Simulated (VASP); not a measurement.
# GdSi2 (P6/mmm) in VASP: further runs

One crystal, GdSi2, is run at these levels: PBEsol; tasks: single point.

All numbers are computed with VASP 6.6.1; they aren't measurements. Logs are shortened: lines on timing, memory, paths and dates and some standing lists are left out, and cuts for length are marked.

## Step 1: The structure

It takes space group P6/mmm (No. 191, hexagonal). Conventional cell: a = 3.890 Å, b = 3.890 Å, c = 3.902 Å, α = 90.00°, β = 90.00°, γ = 120.00°. Gd (site symmetry 6/mmm) is surrounded by 12 Si at 2.97 Å. Around Si (site symmetry -6m2) lie 3 Si at 2.25 Å.

The cell comes from a database or a generator and needn't be the stable form of this composition.

## Step 2: Single point, PBEsol, collinear spin, typed start

File INCAR:

```
SYSTEM = GdSi2
ALGO     = Normal         ! electronic algorithm
EDIFF    = 1E-7           ! SCF threshold, eV
ENCUT    = 520            ! plane-wave cutoff, eV
GGA      = PS             ! functional
ISIF     = 2              ! what is computed and relaxed
ISMEAR   = -1             ! smearing method
ISPIN    = 2              ! spin polarisation
LASPH    = .True.         ! aspherical terms in the spheres
LCHARG   = .False.        ! write CHGCAR
LMAXMIX  = 6              ! l up to which the mixer works
LORBIT   = 11             ! projections on sites
LREAL    = .False.        ! projectors in reciprocal space
LWAVE    = .False.        ! write WAVECAR
MAGMOM   = 7 0 0          ! initial moments
NBANDS   = 24             ! bands
NELM     = 150            ! most SCF steps
PREC     = Accurate       ! precision mode
SIGMA    = 0.1            ! smearing width, eV
```

File KPOINTS:

```
k-points
0
Gamma
  8 8 7
  0 0 0
```

File POSCAR:

```
GdSi2
1.0
    3.8899676545      0.0000000000      0.0000000000
   -1.9449838224      3.3688108100      0.0000000000
    0.0000000000      0.0000000000      3.9016495960
Gd Si
1 2
Direct
    0.0000000000      0.0000000000      0.0000000000
    0.6666666667      0.3333333333      0.5000000000
    0.3333333333      0.6666666667      0.5000000000
```

Potentials or basis: VASP PAW PBE potentials, release 64 (Gd, Si).

Command:

```
cat potpaw_PBE.64/Gd/POTCAR potpaw_PBE.64/Si/POTCAR > POTCAR
mpirun -np 1 vasp_std > vasp.out
```

OUTCAR:

```text
SYSTEM = GdSi2
   EDIFF = 1E-7
   ENCUT = 520
   GGA = PS
   ISIF = 2
   ISMEAR = -1
   ISPIN = 2
   LASPH = .True.
   LORBIT = 11
   LREAL = .False.
   NELM = 150
   PREC = Accurate

 ion  position               nearest neighbor table
   1  0.000  0.000  0.000-   2 2.97   3 2.97   2 2.97   3 2.97   3 2.97   3 2.97   2 2.97   2 2.97
                             2 2.97   2 2.97   3 2.97   3 2.97
   2  0.667  0.333  0.500-   3 2.25   3 2.25   3 2.25   1 2.97   1 2.97   1 2.97   1 2.97   1 2.97
                             1 2.97
   3  0.333  0.667  0.500-   2 2.25   2 2.25   2 2.25   1 2.97   1 2.97   1 2.97   1 2.97   1 2.97
                             1 2.97

  LATTYP: Found a hexagonal cell.
 ALAT       =     3.8899676545
 C/A-ratio  =     1.0030030948

  Lattice vectors:

 A1 = (   3.8899676545,   0.0000000000,   0.0000000000)
 A2 = (  -1.9449838224,   3.3688108100,   0.0000000000)
 A3 = (   0.0000000000,   0.0000000000,   3.9016495960)

Analysis of symmetry for initial positions (statically):
=====================================================================
 Subroutine PRICEL returns:
 Original cell was already a primitive cell.

 Routine SETGRP: Setting up the symmetry group for a
 hexagonal supercell.

 Subroutine GETGRP returns: Found 24 space group operations
 (whereof 24 operations were pure point group operations)
 out of a pool of 24 trial point group operations.

The static configuration has the point symmetry D_6h.

Analysis of symmetry for dynamics (positions and initial velocities):
=====================================================================
 Subroutine PRICEL returns:
 Original cell was already a primitive cell.

 Routine SETGRP: Setting up the symmetry group for a
 hexagonal supercell.

 Subroutine GETGRP returns: Found 24 space group operations
 (whereof 24 operations were pure point group operations)
 out of a pool of 24 trial point group operations.

The dynamic configuration has the point symmetry D_6h.

Analysis of structural, dynamic, and magnetic symmetry:
=====================================================================
 Subroutine PRICEL returns:
 Original cell was already a primitive cell.

 Routine SETGRP: Setting up the symmetry group for a
 hexagonal supercell.

 Subroutine GETGRP returns: Found 24 space group operations
 (whereof 24 operations were pure point group operations)
 out of a pool of 24 trial point group operations.

The overall configuration has the point symmetry D_6h.

 Subroutine INISYM returns: Found 24 space group operations
 (whereof 24 operations are pure point group operations),
 and found     1 'primitive' translations

----------------------------------------------------------------------------------------

                                     Primitive cell

  volume of cell :      51.1294

  direct lattice vectors                    reciprocal lattice vectors
     3.889967654  0.000000000  0.000000000     0.257071546  0.148420326  0.000000000
    -1.944983822  3.368810810  0.000000000     0.000000000  0.296840653  0.000000000
     0.000000000  0.000000000  3.901649596     0.000000000  0.000000000  0.256301848

  length of vectors
     3.889967654  3.889967653  3.901649596     0.296840653  0.296840653  0.256301848

  position of ions in fractional coordinates (direct lattice)
     0.000000000  0.000000000  0.000000000
     0.666666667  0.333333333  0.500000000
     0.333333333  0.666666667  0.500000000

  ion indices of the primitive-cell ions
   primitive index   ion index
                 1           1
                 2           2
                 3           3

----------------------------------------------------------------------------------------

 KPOINTS: k-points

Automatic generation of k-mesh.
 Grid dimensions read from file:
 generate k-points for:    8    8    7

 Generating k-lattice:

  Cartesian coordinates                     Fractional coordinates (reciprocal lattice)
     0.032133943  0.018552541  0.000000000     0.125000000  0.000000000  0.000000000
     0.000000000  0.037105082  0.000000000     0.000000000  0.125000000  0.000000000
     0.000000000  0.000000000  0.036614550     0.000000000  0.000000000  0.142857143

  Length of vectors
     0.037105082  0.037105082  0.036614550

  Shift w.r.t. Gamma in fractional coordinates (k-lattice)
     0.000000000  0.000000000  0.000000000

 Subroutine IBZKPT returns following result:
 ===========================================

 Found     40 irreducible k-points:

 Following reciprocal coordinates:
            Coordinates               Weight
  0.000000  0.000000  0.000000      1.000000
  0.125000  0.000000  0.000000      6.000000
  0.250000  0.000000  0.000000      6.000000
  0.375000 -0.000000  0.000000      6.000000
  0.500000  0.000000  0.000000      3.000000
  0.125000  0.125000  0.000000      6.000000
[... 16 lines left out ...]
  0.250000  0.000000  0.285714     12.000000
  0.375000 -0.000000  0.285714     12.000000
 [... further k-points ...]
   k-points           NKPTS =     40   k-points in BZ     NKDIM =     40   number of bands    NBANDS=     24
   number of dos      NEDOS =    301   number of ions     NIONS =      3
   total plane-waves  NPLWV =  27000
   dimension x,y,z NGX =    30 NGY =   30 NGZ =   30
   dimension x,y,z NGXF=    60 NGYF=   60 NGZF=   60
   ions per type =               1   2
   NGX,Y,Z   is equivalent  to a cutoff of  12.82, 12.82, 12.78 a.u.
   NGXF,Y,Z  is equivalent  to a cutoff of  25.64, 25.64, 25.57 a.u.
 SYSTEM =  GdSi2
   PREC   = accura    normal or accurate (medium, high low for compatibility)
   ISTART =      0    job   : 0-new  1-cont  2-samecut
   ICHARG =      2    charge: 1-file 2-atom 10-const
   ISPIN  =      2    spin polarized calculation?
   LNONCOLLINEAR =      F non collinear calculations
   LSORBIT =      F    spin-orbit coupling
   LASPH  =      T    aspherical Exc in radial PAW
   ENCUT  =  520.0 eV  38.22 Ry    6.18 a.u.   7.23  7.23  7.25*2*pi/ulx,y,z
   NELM   =    150;   NELMIN=  2; NELMDL= -5     # of ELM steps
   EDIFF  = 0.1E-06   stopping-criterion for ELM
   LREAL  =      F    real-space projection
   EDIFFG = 0.1E-05   stopping-criterion for IOM
   NSW    =      0    number of steps for IOM
   IBRION =     -1    ionic relax: 0-MD 1-quasi-New 2-CG
   NFREE  =      0    steps in history (QN), initial steepest desc. (CG)
   ISIF   =      2    stress and relaxation
   ISYM   =      2    0-nonsym 1-usesym 2-fastsym
   POTIM  = 0.5000    time-step for ionic-motion
   TEBEG  =    0.0;   TEEND  =   0.0 temperature during run
   PSTRESS=    0.0 pullay stress
   NELECT =      26.0000    total number of electrons
   NUPDOWN=      -1.0000    fix difference up-down
   EMIN   =  10.00;   EMAX   =-10.00  energy-range for DOS
   EFERMI =   0.00;   METHOD = LEGACY
   ISMEAR =    -1;   SIGMA  =   0.10  broadening in eV -4-tet -1-fermi 0-gaus
   EFERMI_NEDOS =   21; number of points for ismear=-14 and -15
   IALGO  =     38    algorithm
   IMIX   =      4    mixing-type and parameters
     AMIX     =   0.40;   BMIX     =  1.00
     AMIX_MAG =   1.60;   BMIX_MAG =  1.00
  volume/ion in A,a.u.               =      17.04       115.01
  Fermi-wavevector in a.u.,A,eV,Ry     =   1.306699  2.469304 23.231445  1.707463
  Thomas-Fermi vector in A             =   2.437484
   LORBIT       =     11    0 simple, 1 ext, 2 COOP (PROOUT), +10 PAW based schemes
   GGA     = PS    functional components
   LHFCALC =     F    Hartree Fock is set to
   AEXX    =    0.0000 exact exchange contribution
   IVDW    =     0    specifies the selected vdW correction
   LEPSILON=     F    determine dielectric tensor
   LRPA    =     F    only Hartree local field effects (RPA)
 spin polarized calculation
  energy-cutoff  :      520.00
  volume of cell :       51.13
 maximum number of plane-waves:      1395
 NGX is ok and might be reduce to    30
   NGX = 15   NGY = 15   NGZ = 15

 number of electron      26.0000005 magnetization       6.6407399

 Free energy of the ion-electron system (eV)
  ---------------------------------------------------
  ext. energy  EPLUGINS =         0.00000000
  ---------------------------------------------------
  free energy    TOTEN  =       -25.34854271 eV

  energy without entropy =      -25.28490375  energy(sigma->0) =      -25.31672323

 E-fermi :   7.8225     XC(G=0): -11.5145

 val. band max:        7.8175853833   @ k =   0.3750  -0.0000   0.4286
 cond. band min:       7.8339131358   @ k =   0.5000   0.0000   0.1429
 fundamental gap:      0.0163277525
 Fermi energy:         7.8225213154

 spin component 1

 k-point     1 :       0.0000    0.0000    0.0000
  band No.  band energies     occupation
      1     -36.6390      1.00000
      2     -14.1817      1.00000
      3     -14.0302      1.00000
      4     -14.0302      1.00000
      5      -4.9262      1.00000
      6       3.7278      1.00000
[... 637 lines left out ...]
     23      14.3654      0.00000
     24      14.7794      0.00000

 [... further k-points ...]

 spin component 2

 k-point     1 :       0.0000    0.0000    0.0000
  band No.  band energies     occupation
      1     -33.6157      1.00000
      2     -12.0838      1.00000
      3     -11.8872      1.00000
      4     -11.8872      1.00000
      5      -4.9487      1.00000
      6       4.2235      1.00000
[... 637 lines left out ...]
     23      14.8122      0.00000
     24      15.0475      0.00000

 [... further k-points ...]

------------------------ aborting loop because EDIFF is reached ----------------------------------------

  FORCE on cell =-STRESS in cart. coord.  units (eV):
  Direction    XX          YY          ZZ          XY          YZ          ZX
  --------------------------------------------------------------------------------------
  -------------------------------------------------------------------------------------
  Total        4.4489479      4.4489479      2.0924170      0.0000000     -0.0000000     -0.0000000
  in kB      139.4109945    139.4109946     65.5673988      0.0000002     -0.0000000     -0.0000000
  external PRESSURE =     114.7964626 kB  Pullay stress =       0.0000000 kB

 VOLUME and BASIS-vectors are now :
 -----------------------------------------------------------------------------
  energy-cutoff  :      520.00
  volume of cell :       51.13
      direct lattice vectors                 reciprocal lattice vectors
     3.889967654  0.000000000  0.000000000     0.257071546  0.148420326  0.000000000
    -1.944983822  3.368810810  0.000000000     0.000000000  0.296840653  0.000000000
     0.000000000  0.000000000  3.901649596     0.000000000  0.000000000  0.256301848

 POSITION                                       TOTAL-FORCE (eV/Angst)
 -----------------------------------------------------------------------------------
      0.00000      0.00000      0.00000        -0.000000      0.000000     -0.000000
      1.94498      1.12294      1.95082        -0.000000     -0.000000     -0.000000
      0.00000      2.24587      1.95082         0.000000      0.000000      0.000000
 -----------------------------------------------------------------------------------
    total drift:                                0.000000     -0.000000      0.000000

  FREE ENERGIE OF THE ION-ELECTRON SYSTEM (eV)
  ---------------------------------------------------
  free  energy   TOTEN  =       -25.3485427099 eV

  energy  without entropy=      -25.2849037482  energy(sigma->0) =      -25.31672323

 total charge

# of ion       s       p       d       f       tot
--------------------------------------------------
    1        2.020   5.589   0.675   7.046  15.329
    2        0.746   1.005   0.000   0.000   1.751
    3        0.746   1.005   0.000   0.000   1.751
--------------------------------------------------
tot          3.512   7.598   0.675   7.046  18.831

 magnetization (x)

# of ion       s       p       d       f       tot
--------------------------------------------------
    1       -0.007  -0.073   0.057   6.687   6.665
    2       -0.016  -0.030   0.000   0.000  -0.047
    3       -0.016  -0.030   0.000   0.000  -0.047
--------------------------------------------------
tot         -0.039  -0.133   0.057   6.687   6.572
```

Run time: 2.6 min. Hardware: 1 thread of Intel Xeon 6975P-C (Granite Rapids), shared host; peak memory 0.25 GiB.

What came out:

```
Free energy                                           : -25.3485 eV
Pressure                                              : 11.5 GPa
Band gap on the k mesh                                : none (metal or under the smearing width)
Net moment                                            : 6.64 μB per cell
Site moments                                          : Gd +6.67; Si -0.05 μB
Valence electrons inside the program's atomic spheres : Gd 15.33; Si 1.75
```

Stress tensor (GPa, compression positive):
```
13.94  0.00  0.00
 0.00 13.94  0.00
 0.00  0.00  6.56
```

Levels at points of the mesh, in eV from the Fermi level:
Spin up:
```csv
k point,band 12,band 13,band 14,band 15,band 16,band 17,band 18,band 19,band 20,band 21
"(0.00, 0.00, 0.00)",-3.87,-3.62,-3.62,-1.97,-1.91,-0.05,1.58,1.58,2.78,2.78
"(0.50, 0.00, 0.00)",-3.88,-3.88,-3.28,-2.95,-2.94,1.30,1.45,3.03,3.56,3.63
```
Spin down:
| k point | band 8 | band 9 | band 10 | band 11 | band 12 | band 13 |
| --- | --- | --- | --- | --- | --- | --- |
| (0.00, 0.00, 0.00) | -2.26 | -1.68 | -0.90 | 0.32 | 0.32 | 1.01 |
| (0.50, 0.00, 0.00) | -2.84 | -2.80 | 0.06 | 0.88 | 1.06 | 1.19 |

Caveat: the PAW data sets were made with another functional, which shifts forces and pressure a little; spin-orbit coupling is left out, which moves the levels of the heavy elements; without U or exact exchange the f levels are misplaced, which can shift volumes. The state reached can hang on the start; a lower one may exist.

## Step 3: Single point, PBEsol, collinear spin, typed start

This run uses another cell than the first one, of 17.82 Å³/atom, 1.045 times its volume.

File INCAR:

```
  ALGO = Normal
  EDIFF = 1E-7
  ENCUT = 520
  GGA = PS
  ISIF = 2
  ISMEAR = -1
  ISPIN = 2
  LASPH = T
  LCHARG = F
  LMAXMIX = 6
  LORBIT = 11
  LREAL = F
  LWAVE = F
  MAGMOM = 7 0 0
  NBANDS = 24
  NELM = 150
  PREC = Accurate
  SIGMA = 0.1
```

File KPOINTS:

```
k-points
0
Gamma
  8 8 7
```

File POSCAR:

```
GdSi2
1.0
    3.9480354341      0.0000000000      0.0000000000
   -1.9740177122      3.4190989824      0.0000000000
    0.0000000000      0.0000000000      3.9598917587
Gd Si
1 2
Direct
    0.0000000000      0.0000000000      0.0000000000
    0.6666666667      0.3333333333      0.5000000000
    0.3333333333      0.6666666667      0.5000000000
```

Potentials or basis: VASP PAW PBE potentials, release 64 (Gd, Si).

Command:

```
cat potpaw_PBE.64/Gd/POTCAR potpaw_PBE.64/Si/POTCAR > POTCAR
mpirun -np 1 vasp_std > vasp.out
```

OUTCAR:

```text
EDIFF = 1E-7
   ENCUT = 520
   GGA = PS
   ISIF = 2
   ISMEAR = -1
   ISPIN = 2
   LASPH = T
   LORBIT = 11
   LREAL = F
   NELM = 150
   PREC = Accurate

 ion  position               nearest neighbor table
   1  0.000  0.000  0.000-   2 3.02   3 3.02   2 3.02   3 3.02   3 3.02   3 3.02   2 3.02   2 3.02
                             2 3.02   2 3.02   3 3.02   3 3.02
   2  0.667  0.333  0.500-   3 2.28   3 2.28   3 2.28   1 3.02   1 3.02   1 3.02   1 3.02   1 3.02
                             1 3.02
   3  0.333  0.667  0.500-   2 2.28   2 2.28   2 2.28   1 3.02   1 3.02   1 3.02   1 3.02   1 3.02
                             1 3.02

[... 1527 lines left out ...]
     3.948035434  0.000000000  0.000000000     0.253290533  0.146237357  0.000000000
    -1.974017712  3.419098982  0.000000000     0.000000000  0.292474715  0.000000000
     0.000000000  0.000000000  3.959891759     0.000000000  0.000000000  0.252532155

 POSITION                                       TOTAL-FORCE (eV/Angst)
 -----------------------------------------------------------------------------------
      0.00000      0.00000      0.00000        -0.000000     -0.000000      0.000000
      1.97402      1.13970      1.97995         0.000000     -0.000000      0.000000
      0.00000      2.27940      1.97995        -0.000000      0.000000     -0.000000
 -----------------------------------------------------------------------------------
    total drift:                                0.000000     -0.000000      0.000000

  FREE ENERGIE OF THE ION-ELECTRON SYSTEM (eV)
  ---------------------------------------------------
  free  energy   TOTEN  =       -25.4718824201 eV

  energy  without entropy=      -25.4038699836  energy(sigma->0) =      -25.43787620

 total charge

# of ion       s       p       d       f       tot
--------------------------------------------------
    1        2.018   5.585   0.639   7.050  15.292
    2        0.747   0.972   0.000   0.000   1.719
    3        0.747   0.972   0.000   0.000   1.719
--------------------------------------------------
tot          3.513   7.529   0.639   7.050  18.730

 magnetization (x)

# of ion       s       p       d       f       tot
--------------------------------------------------
    1       -0.007  -0.073   0.058   6.698   6.677
    2       -0.015  -0.029   0.000   0.000  -0.044
    3       -0.015  -0.029   0.000   0.000  -0.044
--------------------------------------------------
tot         -0.036  -0.131   0.058   6.698   6.589
```

stdout:

```text
POSCAR found type information on POSCAR GdSi
 POSCAR found :  2 types and       3 ions
 scaLAPACK will be used
 -----------------------------------------------------------------------------
|                                                                             |
|                                                                             |
|     You enforced a specific xc type in the INCAR file but a different       |
|     I HOPE YOU KNOW WHAT YOU ARE DOING!                                     |
|                                                                             |
 -----------------------------------------------------------------------------

 LDA part: xc-table for (Slater+PW92), standard interpolation
 POSCAR, INCAR and KPOINTS ok, starting setup
 FFT: planning ... GRIDC
 FFT: planning ... GRID_SOFT
 FFT: planning ... GRID
 WAVECAR not read
 entering main loop
```

Run time: 2.6 min. Hardware: 1 thread of Intel Xeon 6975P-C (Granite Rapids), shared host; peak memory 0.26 GiB.

Results:

```
Free energy                                           : -25.4719 eV
Pressure                                              : 5.7 GPa
Band gap on the k mesh                                : none (metal or under the smearing width)
Net moment                                            : 6.67 μB per cell
Site moments                                          : Gd +6.68; Si -0.04 μB
Valence electrons inside the program's atomic spheres : Gd 15.29; Si 1.72
```

Stress tensor (GPa, compression positive):
```
7.37 0.00 0.00
0.00 7.37 0.00
0.00 0.00 2.30
```

Caveat: the PAW data sets were made with another functional, which shifts forces and pressure a little; spin-orbit coupling is left out, which moves the levels of the heavy elements; without U or exact exchange the f levels are misplaced, which can shift volumes.
